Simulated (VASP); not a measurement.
# TiRe (Pmmm) in VASP: further runs

The runs below take TiRe through single point, with r2SCAN.

Program: VASP 6.6.1. These are calculated values, not measurements. Logs are shortened: lines on timing, memory, paths and dates and some standing lists are left out, and cuts for length are marked.

## 1. The cell of the first run

Symmetry: Pmmm, No. 47, orthorhombic system. The conventional cell has a = 3.071 Å, b = 3.118 Å, c = 3.165 Å, α = 90.00°, β = 90.00°, γ = 90.00°. Within 3.6 Å of Ti (site symmetry mmm) lie 8 Re at 2.70 Å and 6 Ti at 3.07 to 3.16 Å. Within 3.6 Å of Re (site symmetry mmm) lie 8 Ti at 2.70 Å and 6 Re at 3.07 to 3.16 Å.

## 2. Single point, r2SCAN (strain +0.0150 x Voigt [1, -1, 0, 0, 0, 0])

Contents of POSCAR:

```
TiRe
1.0
    3.1647700000      0.0000000000      0.0000000000
    0.0000000000      3.0712300000      0.0000000000
    0.0000000000      0.0000000000      3.1180000000
Ti Re
1 1
Direct
    0.5000000000      0.5000000000      0.5000000000
    0.0000000000      0.0000000000      0.0000000000
```

Contents of INCAR.step1:

```
PREC = Accurate
ENCUT = 520
ISMEAR = 0
SIGMA = 0.15
LREAL = False
LASPH = True
NELM = 60
NBANDS = 16
GGA = PE
ALGO = Normal
EDIFF = 1E-4
LWAVE = True
LCHARG = False
```

Contents of INCAR.step2:

```
PREC = Accurate
ENCUT = 520
EDIFF = 1E-6
ISMEAR = 0
SIGMA = 0.15
LREAL = False
LASPH = True
NELM = 60
ALGO = Normal
ISIF = 2
LWAVE = False
LCHARG = False
METAGGA = R2SCAN
LMIXTAU = True
NBANDS = 16
ISTART = 1
```

Contents of KPOINTS:

```
regular mesh
0
Gamma
  16 16 16
```

Potentials or basis: VASP PAW PBE potentials, release 64 (Ti_sv, Re).

Run with:

```sh
$ cat potpaw_PBE.64/Ti_sv/POTCAR potpaw_PBE.64/Re/POTCAR > POTCAR
$ cp INCAR.step1 INCAR
$ mpirun -np 1 vasp_std > vasp.out
$ cp INCAR.step2 INCAR
$ mpirun -np 1 vasp_std > vasp.out
```

OUTCAR:

```text
PREC = Accurate
   ENCUT = 520
   EDIFF = 1E-6
   ISMEAR = 0
   LREAL = False
   LASPH = True
   NELM = 60
   ISIF = 2
   METAGGA = R2SCAN
   ISTART = 1

 ion  position               nearest neighbor table
   1  0.500  0.500  0.500-   2 2.70   2 2.70   2 2.70   2 2.70   2 2.70   2 2.70   2 2.70   2 2.70

   2  0.000  0.000  0.000-   1 2.70   1 2.70   1 2.70   1 2.70   1 2.70   1 2.70   1 2.70   1 2.70

  LATTYP: Found a simple orthorhombic cell.
 ALAT       =     3.0712300000
 B/A-ratio  =     1.0152284264
 C/A-ratio  =     1.0304568528

  Lattice vectors:

 A1 = (   0.0000000000,   3.0712300000,   0.0000000000)
 A2 = (   0.0000000000,   0.0000000000,   3.1180000000)
 A3 = (   3.1647700000,   0.0000000000,   0.0000000000)

Analysis of symmetry for initial positions (statically):
=====================================================================
 Subroutine PRICEL returns:
 Original cell was already a primitive cell.

 Routine SETGRP: Setting up the symmetry group for a
 simple orthorhombic supercell.

 Subroutine GETGRP returns: Found  8 space group operations
 (whereof  8 operations were pure point group operations)
 out of a pool of  8 trial point group operations.

The static configuration has the point symmetry D_2h.

Analysis of symmetry for dynamics (positions and initial velocities):
=====================================================================
 Subroutine PRICEL returns:
 Original cell was already a primitive cell.

 Routine SETGRP: Setting up the symmetry group for a
 simple orthorhombic supercell.

 Subroutine GETGRP returns: Found  8 space group operations
 (whereof  8 operations were pure point group operations)
 out of a pool of  8 trial point group operations.

The dynamic configuration has the point symmetry D_2h.

 Subroutine INISYM returns: Found  8 space group operations
 (whereof  8 operations are pure point group operations),
 and found     1 'primitive' translations

----------------------------------------------------------------------------------------

                                     Primitive cell

  volume of cell :      30.3061

  direct lattice vectors                    reciprocal lattice vectors
     3.164770000  0.000000000  0.000000000     0.315978728  0.000000000  0.000000000
     0.000000000  3.071230000  0.000000000     0.000000000  0.325602446  0.000000000
[... 84 lines left out ...]
   NELM   =     60;   NELMIN=  2; NELMDL=  0     # of ELM steps
   EDIFF  = 0.1E-05   stopping-criterion for ELM
   LREAL  =      F    real-space projection
   EDIFFG = 0.1E-04   stopping-criterion for IOM
   NSW    =      0    number of steps for IOM
   IBRION =     -1    ionic relax: 0-MD 1-quasi-New 2-CG
   NFREE  =      0    steps in history (QN), initial steepest desc. (CG)
   ISIF   =      2    stress and relaxation
   ISYM   =      2    0-nonsym 1-usesym 2-fastsym
   POTIM  = 0.5000    time-step for ionic-motion
   TEBEG  =    0.0;   TEEND  =   0.0 temperature during run
   PSTRESS=    0.0 pullay stress
   NELECT =      19.0000    total number of electrons
   NUPDOWN=      -1.0000    fix difference up-down
   EMIN   =  10.00;   EMAX   =-10.00  energy-range for DOS
   EFERMI =   0.00;   METHOD = LEGACY
   ISMEAR =     0;   SIGMA  =   0.15  broadening in eV -4-tet -1-fermi 0-gaus
   EFERMI_NEDOS =   21; number of points for ismear=-14 and -15
   IALGO  =     38    algorithm
   IMIX   =      4    mixing-type and parameters
     AMIX     =   0.40;   BMIX     =  1.00
     AMIX_MAG =   1.60;   BMIX_MAG =  1.00
  volume/ion in A,a.u.               =      15.15       102.26
  Fermi-wavevector in a.u.,A,eV,Ry     =   1.401143  2.647777 26.710985  1.963202
  Thomas-Fermi vector in A             =   2.524034
   LORBIT       =      0    0 simple, 1 ext, 2 COOP (PROOUT), +10 PAW based schemes
   METAGGA = R2SCAN    functional components
   LHFCALC =     F    Hartree Fock is set to
   AEXX    =    0.0000 exact exchange contribution
   IVDW    =     0    specifies the selected vdW correction
   LEPSILON=     F    determine dielectric tensor
   LRPA    =     F    only Hartree local field effects (RPA)
 non-spin polarized calculation
 Gauss-broadening in eV      SIGMA  =   0.15
  energy-cutoff  :      520.00
  volume of cell :       30.31
 maximum number of plane-waves:       832
 NGX is ok and might be reduce to    24
   NGX = 11   NGY = 11   NGZ = 11

 number of electron      18.9999998 magnetization

 Free energy of the ion-electron system (eV)
  ---------------------------------------------------
  ext. energy  EPLUGINS =         0.00000000
  ---------------------------------------------------
  free energy    TOTEN  =       -66.29560479 eV

  energy without entropy =      -66.27846710  energy(sigma->0) =      -66.28703594

 E-fermi :   8.0153     XC(G=0): -13.9861

 val. band max:        8.0148329230   @ k =   0.0625   0.0000   0.0625
 cond. band min:       8.0178544183   @ k =   0.0000   0.1250   0.0000
 fundamental gap:      0.0030214952
 Fermi energy:         8.0153470167

 k-point     1 :       0.0000    0.0000    0.0000
  band No.  band energies     occupation
      1     -50.3683      2.00000
      2     -25.5095      2.00000
      3     -25.4952      2.00000
      4     -25.4783      2.00000
      5       0.0016      2.00000
      6       3.7515      2.00000
[... 433 lines left out ...]
      3     -25.5101      2.00000
      4     -25.4912      2.00000
      5       2.1096      2.00000
      6       4.8301      2.00000
[... 8 lines left out ...]
     15      12.5329      0.00000
     16      14.2033      0.00000

 [... further k-points ...]

------------------------ aborting loop because EDIFF is reached ----------------------------------------

  FORCE on cell =-STRESS in cart. coord.  units (eV):
  Direction    XX          YY          ZZ          XY          YZ          ZX
  --------------------------------------------------------------------------------------
  -------------------------------------------------------------------------------------
  Total       -0.9943483      0.0365543     -0.4946568      0.0000000      0.0000000      0.0000000
  in kB      -52.5676430      1.9324976    -26.1507397      0.0000000      0.0000000      0.0000000
  external PRESSURE =     -25.5952950 kB  Pullay stress =       0.0000000 kB

 VOLUME and BASIS-vectors are now :
 -----------------------------------------------------------------------------
  energy-cutoff  :      520.00
  volume of cell :       30.31
      direct lattice vectors                 reciprocal lattice vectors
     3.164770000  0.000000000  0.000000000     0.315978728  0.000000000  0.000000000
     0.000000000  3.071230000  0.000000000     0.000000000  0.325602446  0.000000000
     0.000000000  0.000000000  3.118000000     0.000000000  0.000000000  0.320718409

 POSITION                                       TOTAL-FORCE (eV/Angst)
 -----------------------------------------------------------------------------------
      1.58238      1.53561      1.55900         0.000000      0.000000      0.000000
      0.00000      0.00000      0.00000         0.000000      0.000000      0.000000
 -----------------------------------------------------------------------------------
    total drift:                                0.000000      0.000000     -0.000000

  FREE ENERGIE OF THE ION-ELECTRON SYSTEM (eV)
  ---------------------------------------------------
  free  energy   TOTEN  =       -66.2956047892 eV

  energy  without entropy=      -66.2784671005  energy(sigma->0) =      -66.28703594
```

Wall time 32 min (1 thread of AMD EPYC 7R13, shared host); peak memory 0.45 GiB.

What came out:

| Item | Value |
| --- | --- |
| Free energy | -66.2956 eV |
| Pressure | -2.6 GPa |
| Band gap on the k mesh | zero (an odd number of electrons rules out a gap without spin polarisation) |

Levels at points of the mesh, in eV from the Fermi level:
```
           k point  band 7  band 8  band 9  band 10  band 11  band 12  band 13  band 14
(0.00, 0.00, 0.00)   -4.22   -0.14    0.03     0.19     3.08     3.41     4.94     4.97
(0.50, 0.00, 0.00)   -2.43   -0.24   -0.08     0.07     1.63     1.65     1.75     2.98
(0.00, 0.50, 0.00)   -2.28   -0.46   -0.32     0.16     1.46     1.46     1.58     2.86
(0.50, 0.50, 0.00)   -2.04   -2.00    1.57     1.58     2.63     3.36     3.38     4.09
(0.00, 0.00, 0.50)   -2.36   -0.42   -0.12     0.11     1.49     1.56     1.73     2.92
(0.50, 0.00, 0.50)   -1.84   -1.82    1.45     1.45     2.47     3.16     3.23     4.00
(0.00, 0.50, 0.50)   -2.22   -2.19    1.70     1.71     2.92     3.41     3.58     4.13
(0.50, 0.50, 0.50)   -2.61   -0.74   -0.67    -0.60     3.28     3.50     4.08     4.20
```

Caveat: the cell differs from its parent crystal (strain +0.0150 x Voigt [1, -1, 0, 0, 0, 0]); the stress differs along the axes, from -5 to 0 GPa; the PAW data sets were made with another functional, which shifts forces and pressure a little; spin-orbit coupling is left out, which moves the levels of the heavy elements.

## 3. Single point, r2SCAN (strain +0.0050 x Voigt [1, -1, 0, 0, 0, 0])

Contents of POSCAR:

```
TiRe
1.0
    3.1335900000      0.0000000000      0.0000000000
    0.0000000000      3.1024100000      0.0000000000
    0.0000000000      0.0000000000      3.1180000000
Ti Re
1 1
Direct
    0.5000000000      0.5000000000      0.5000000000
    0.0000000000      0.0000000000      0.0000000000
```

Contents of INCAR.step1:

```
SYSTEM = TiRe
PREC = Accurate
ENCUT = 520
ISMEAR = 0
SIGMA = 0.15
LREAL = .FALSE.
LASPH = .TRUE.
NELM = 100
NBANDS = 16
GGA = PE
ALGO = Normal
EDIFF = 1E-4
LWAVE = .TRUE.
LCHARG = .FALSE.
```

Contents of INCAR.step2:

```
SYSTEM = TiRe
PREC = Accurate
ENCUT = 520
EDIFF = 1E-6
ISMEAR = 0
SIGMA = 0.15
LREAL = .FALSE.
LASPH = .TRUE.
NELM = 100
ALGO = Normal
ISIF = 2
LWAVE = .FALSE.
LCHARG = .TRUE.
METAGGA = R2SCAN
LMIXTAU = .TRUE.
LELF = .TRUE.
LVHAR = .TRUE.
NBANDS = 16
ISTART = 1
```

Contents of KPOINTS:

```
Automatic mesh
0
G
  16 16 16
  0 0 0
```

Potentials or basis: VASP PAW PBE potentials, release 64 (Ti_sv, Re).

Run with:

```sh
$ cat potpaw_PBE.64/Ti_sv/POTCAR potpaw_PBE.64/Re/POTCAR > POTCAR
$ cp INCAR.step1 INCAR
$ mpirun -np 1 vasp_std > vasp.out
$ cp INCAR.step2 INCAR
$ mpirun -np 1 vasp_std > vasp.out
```

It took 40 min on 1 thread of AMD EPYC 7R13, shared host; peak memory 0.45 GiB.

Results (log left out):

* Free energy: -66.3023 eV
* Pressure: -2.7 GPa
* Band gap on the k mesh: zero (an odd number of electrons rules out a gap without spin polarisation)

Stress tensor (GPa, compression positive):
```
-3.59  0.00  0.00
 0.00 -1.81  0.00
 0.00  0.00 -2.71
```

Levels at points of the mesh, in eV from the Fermi level:
| k point | band 7 | band 8 | band 9 | band 10 | band 11 | band 12 | band 13 | band 14 |
| --- | --- | --- | --- | --- | --- | --- | --- | --- |
| (0.00, 0.00, 0.00) | -4.22 | -0.03 | 0.03 | 0.09 | 3.20 | 3.32 | 4.97 | 4.98 |
| (0.50, 0.00, 0.00) | -2.37 | -0.25 | -0.20 | 0.11 | 1.59 | 1.62 | 1.66 | 2.94 |
| (0.00, 0.50, 0.00) | -2.32 | -0.33 | -0.28 | 0.14 | 1.53 | 1.57 | 1.61 | 2.90 |
| (0.50, 0.50, 0.00) | -2.02 | -2.01 | 1.58 | 1.58 | 2.72 | 3.27 | 3.42 | 4.07 |
| (0.00, 0.00, 0.50) | -2.35 | -0.32 | -0.22 | 0.12 | 1.56 | 1.58 | 1.65 | 2.92 |
| (0.50, 0.00, 0.50) | -1.95 | -1.95 | 1.54 | 1.54 | 2.66 | 3.23 | 3.36 | 4.05 |
| (0.00, 0.50, 0.50) | -2.08 | -2.07 | 1.62 | 1.62 | 2.81 | 3.30 | 3.48 | 4.09 |
| (0.50, 0.50, 0.50) | -2.66 | -0.69 | -0.66 | -0.64 | 3.36 | 3.44 | 4.13 | 4.17 |

Caveat: the cell differs from its parent crystal (strain +0.0050 x Voigt [1, -1, 0, 0, 0, 0]); the PAW data sets were made with another functional, which shifts forces and pressure a little; spin-orbit coupling is left out, which moves the levels of the heavy elements.
